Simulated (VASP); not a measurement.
# LiMg (P-3m1) in VASP: single point with PBEsol

Aim: the single point of LiMg with PBEsol.

Program: VASP 6.6.1. These are calculated values, not measurements. Logs are shortened: lines on timing, memory, paths and dates and some standing lists are left out, and cuts for length are marked.

## (1) The cell of the first run

It takes space group P-3m1 (No. 164, trigonal). The conventional cell has a = 3.109 Å, b = 3.109 Å, c = 10.156 Å, α = 90.00°, β = 90.00°, γ = 120.00°. Li (site symmetry 3m) has 9 Li at 3.06 to 3.11 Å and 3 Mg at 3.08 Å within 4.0 Å. Mg (site symmetry 3m) has 3 Li at 3.08 Å and 9 Mg at 3.11 to 3.21 Å within 4.1 Å.

## (2) Single point, PBEsol

File INCAR:

```
SYSTEM = LiMg
PREC     = Accurate       ! precision mode
ENCUT    = 520            ! plane-wave cutoff, eV
EDIFF    = 1E-6           ! SCF threshold, eV
ISMEAR   = 0              ! smearing method
SIGMA    = 0.02           ! smearing width, eV
LREAL    = .False.        ! projectors in reciprocal space
LASPH    = .True.         ! aspherical terms in the spheres
NELM     = 100            ! most SCF steps
ALGO     = Normal         ! electronic algorithm
ISIF     = 2              ! what is computed and relaxed
LWAVE    = .False.        ! write WAVECAR
LCHARG   = .False.        ! write CHGCAR
GGA      = PS             ! functional
NBANDS   = 13             ! bands
```

File KPOINTS:

```
regular mesh
0
Gamma
  15 15 4
  0 0 0
```

File POSCAR:

```
LiMg
1.0
    3.1092515315      0.0000000000      0.0000000000
   -1.5546257658      2.6926908130      0.0000000000
    0.0000000000      0.0000000000     10.1557847500
Li Mg
2 2
Direct
    0.6666666667      0.3333333333      0.6221029618
    0.3333333333      0.6666666667      0.3778970382
    0.3333333333      0.6666666667      0.8687535801
    0.6666666667      0.3333333333      0.1312464199
```

Potentials or basis: VASP PAW PBE potentials, release 64 (Li_sv, Mg).

Launch:

```
$ cat potpaw_PBE.64/Li_sv/POTCAR potpaw_PBE.64/Mg/POTCAR > POTCAR
$ mpirun -np 1 vasp_std > vasp.out
```

OUTCAR:

```text
SYSTEM = LiMg
   PREC = Accurate
   ENCUT = 520
   EDIFF = 1E-6
   ISMEAR = 0
   LREAL = .False.
   LASPH = .True.
   NELM = 100
   ISIF = 2
   GGA = PS

 ion  position               nearest neighbor table
   1  0.667  0.333  0.622-   3 3.08   3 3.08   3 3.08
   2  0.333  0.667  0.378-   4 3.08   4 3.08   4 3.08
   3  0.333  0.667  0.869-   1 3.08   1 3.08   1 3.08   4 3.21   4 3.21   4 3.21
   4  0.667  0.333  0.131-   2 3.08   2 3.08   2 3.08   3 3.21   3 3.21   3 3.21

  LATTYP: Found a hexagonal cell.
 ALAT       =     3.1092515315
 C/A-ratio  =     3.2663117304

  Lattice vectors:

 A1 = (   3.1092515315,   0.0000000000,   0.0000000000)
 A2 = (  -1.5546257658,   2.6926908130,   0.0000000000)
 A3 = (   0.0000000000,   0.0000000000,  10.1557847500)

Analysis of symmetry for initial positions (statically):
=====================================================================
 Subroutine PRICEL returns:
 Original cell was already a primitive cell.

 Routine SETGRP: Setting up the symmetry group for a
 hexagonal supercell.

 Subroutine GETGRP returns: Found 12 space group operations
 (whereof 12 operations were pure point group operations)
 out of a pool of 24 trial point group operations.

The static configuration has the point symmetry D_3d.

Analysis of symmetry for dynamics (positions and initial velocities):
=====================================================================
 Subroutine PRICEL returns:
 Original cell was already a primitive cell.

 Routine SETGRP: Setting up the symmetry group for a
 hexagonal supercell.

 Subroutine GETGRP returns: Found 12 space group operations
 (whereof 12 operations were pure point group operations)
 out of a pool of 24 trial point group operations.

The dynamic configuration has the point symmetry D_3d.

 Subroutine INISYM returns: Found 12 space group operations
 (whereof 12 operations are pure point group operations),
 and found     1 'primitive' translations

----------------------------------------------------------------------------------------

                                     Primitive cell

  volume of cell :      85.0268

  direct lattice vectors                    reciprocal lattice vectors
     3.109251531  0.000000000  0.000000000     0.321620811  0.185687862  0.000000000
    -1.554625766  2.692690813  0.000000000     0.000000000  0.371375724  0.000000000
     0.000000000  0.000000000 10.155784750     0.000000000  0.000000000  0.098466049

  length of vectors
     3.109251531  3.109251531 10.155784750     0.371375724  0.371375724  0.098466049

  position of ions in fractional coordinates (direct lattice)
[... 94 lines left out ...]
   NELECT =      10.0000    total number of electrons
   NUPDOWN=      -1.0000    fix difference up-down
   EMIN   =  10.00;   EMAX   =-10.00  energy-range for DOS
   EFERMI =   0.00;   METHOD = LEGACY
   ISMEAR =     0;   SIGMA  =   0.02  broadening in eV -4-tet -1-fermi 0-gaus
   EFERMI_NEDOS =   21; number of points for ismear=-14 and -15
   IALGO  =     38    algorithm
   IMIX   =      4    mixing-type and parameters
     AMIX     =   0.40;   BMIX     =  1.00
     AMIX_MAG =   1.60;   BMIX_MAG =  1.00
  volume/ion in A,a.u.               =      21.26       143.45
  Fermi-wavevector in a.u.,A,eV,Ry     =   0.802090  1.515730  8.753277  0.643348
  Thomas-Fermi vector in A             =   1.909701
   LORBIT       =      0    0 simple, 1 ext, 2 COOP (PROOUT), +10 PAW based schemes
   GGA     = PS    functional components
   LHFCALC =     F    Hartree Fock is set to
   AEXX    =    0.0000 exact exchange contribution
   IVDW    =     0    specifies the selected vdW correction
   LEPSILON=     F    determine dielectric tensor
   LRPA    =     F    only Hartree local field effects (RPA)
 non-spin polarized calculation
 Gauss-broadening in eV      SIGMA  =   0.02
  energy-cutoff  :      520.00
  volume of cell :       85.03
 maximum number of plane-waves:      2312
   NGX = 11   NGY = 11   NGZ = 37

 number of electron      10.0000000 magnetization

 number of electron       9.9999989 magnetization

 Free energy of the ion-electron system (eV)
  ---------------------------------------------------
  ext. energy  EPLUGINS =         0.00000000
  ---------------------------------------------------
  free energy    TOTEN  =        -7.46415152 eV

  energy without entropy =       -7.46380637  energy(sigma->0) =       -7.46397894

 E-fermi :   1.6575     XC(G=0):  -7.8726

 val. band max:        1.6460229838   @ k =  -0.0667   0.4667   0.2500
 cond. band min:       1.6699242197   @ k =   0.2000  -0.0000   0.0000
 fundamental gap:      0.0239012359
 Fermi energy:         1.6574538177

 k-point     1 :       0.0000    0.0000    0.0000
  band No.  band energies     occupation
      1     -44.1350      2.00000
      2     -44.1257      2.00000
      3      -4.7091      2.00000
      4      -2.8985      2.00000
      5      -1.3529      2.00000
      6       0.8991      2.00000
      7       2.5471      0.00000
      8       7.9986      0.00000
      9       8.5607      0.00000
     10      13.5060      0.00000
     11      13.5060      0.00000
     12      13.6425      0.00000
     13      13.6425      0.00000
[... 354 lines left out ...]
  band No.  band energies     occupation
      1     -44.1199      2.00000
      2     -44.1180      2.00000
      3       0.7280      2.00000
      4       0.9280      2.00000
      5       2.1527      0.00000
      6       2.2035      0.00000
      7       3.3855      0.00000
      8       3.7372      0.00000
      9       4.6223      0.00000
     10       5.8567      0.00000
     11       6.5657      0.00000
     12       6.7408      0.00000
     13       6.9611      0.00000

 [... further k-points ...]
[... 5 lines left out ...]
  --------------------------------------------------------------------------------------
  -------------------------------------------------------------------------------------
  Total       -0.0367822     -0.0367822     -0.0237432      0.0000000      0.0000000     -0.0000000
  in kB       -0.6930943     -0.6930943     -0.4473977      0.0000000      0.0000000     -0.0000000
  external PRESSURE =      -0.6111954 kB  Pullay stress =       0.0000000 kB

 VOLUME and BASIS-vectors are now :
 -----------------------------------------------------------------------------
  energy-cutoff  :      520.00
  volume of cell :       85.03
      direct lattice vectors                 reciprocal lattice vectors
     3.109251531  0.000000000  0.000000000     0.321620811  0.185687862  0.000000000
    -1.554625766  2.692690813  0.000000000     0.000000000  0.371375724  0.000000000
     0.000000000  0.000000000 10.155784750     0.000000000  0.000000000  0.098466049

 POSITION                                       TOTAL-FORCE (eV/Angst)
 -----------------------------------------------------------------------------------
      1.55463      0.89756      6.31794         0.000000     -0.000000     -0.001215
     -0.00000      1.79513      3.83784         0.000000      0.000000      0.001215
     -0.00000      1.79513      8.82287        -0.000000      0.000000      0.007940
      1.55463      0.89756      1.33291        -0.000000      0.000000     -0.007940
 -----------------------------------------------------------------------------------
    total drift:                               -0.000000      0.000000      0.000000

  FREE ENERGIE OF THE ION-ELECTRON SYSTEM (eV)
  ---------------------------------------------------
  free  energy   TOTEN  =        -7.4641515191 eV

  energy  without entropy=       -7.4638063684  energy(sigma->0) =       -7.46397894
```

stdout:

```text
POSCAR found type information on POSCAR LiMg
 POSCAR found :  2 types and       4 ions
 scaLAPACK will be used
 -----------------------------------------------------------------------------
|                                                                             |
|                                                                             |
|     You enforced a specific xc type in the INCAR file but a different       |
|     I HOPE YOU KNOW WHAT YOU ARE DOING!                                     |
|                                                                             |
 -----------------------------------------------------------------------------

 LDA part: xc-table for (Slater+PW92), standard interpolation
 POSCAR, INCAR and KPOINTS ok, starting setup
 FFT: planning ... GRIDC
 FFT: planning ... GRID_SOFT
 FFT: planning ... GRID
 WAVECAR not read
 entering main loop
```

Run time: 54 s. Hardware: 1 thread of AMD EPYC 9R45 (Zen 5), shared host; peak memory 0.23 GiB.

What came out:

```
Free energy            : -7.4642 eV
Largest force          : 0.008 eV/Å
Band gap on the k mesh : zero (band 5 reaches 2.68 eV, above the bottom of band 6 at -0.46 eV)
```

Forces on the atoms (eV/Å):
```
Li   0.000  0.000 -0.001
Li   0.000  0.000  0.001
Mg   0.000  0.000  0.008
Mg   0.000  0.000 -0.008
```

Levels at points of the mesh, in eV from the Fermi level:
```csv
k point,band 3,band 4,band 5,band 6,band 7,band 8
"(0.00, 0.00, 0.00)",-6.37,-4.56,-3.01,-0.76,0.89,6.34
"(0.00, 0.00, 0.50)",-6.36,-4.67,-2.13,-2.12,2.40,3.83
```

Caveat: the cutoff is under 1.25 times the usual one of these potentials, so pressure, stress and relaxed cells hold a basis-set (Pulay) error; the PAW data sets were made with another functional, which shifts forces and pressure a little.
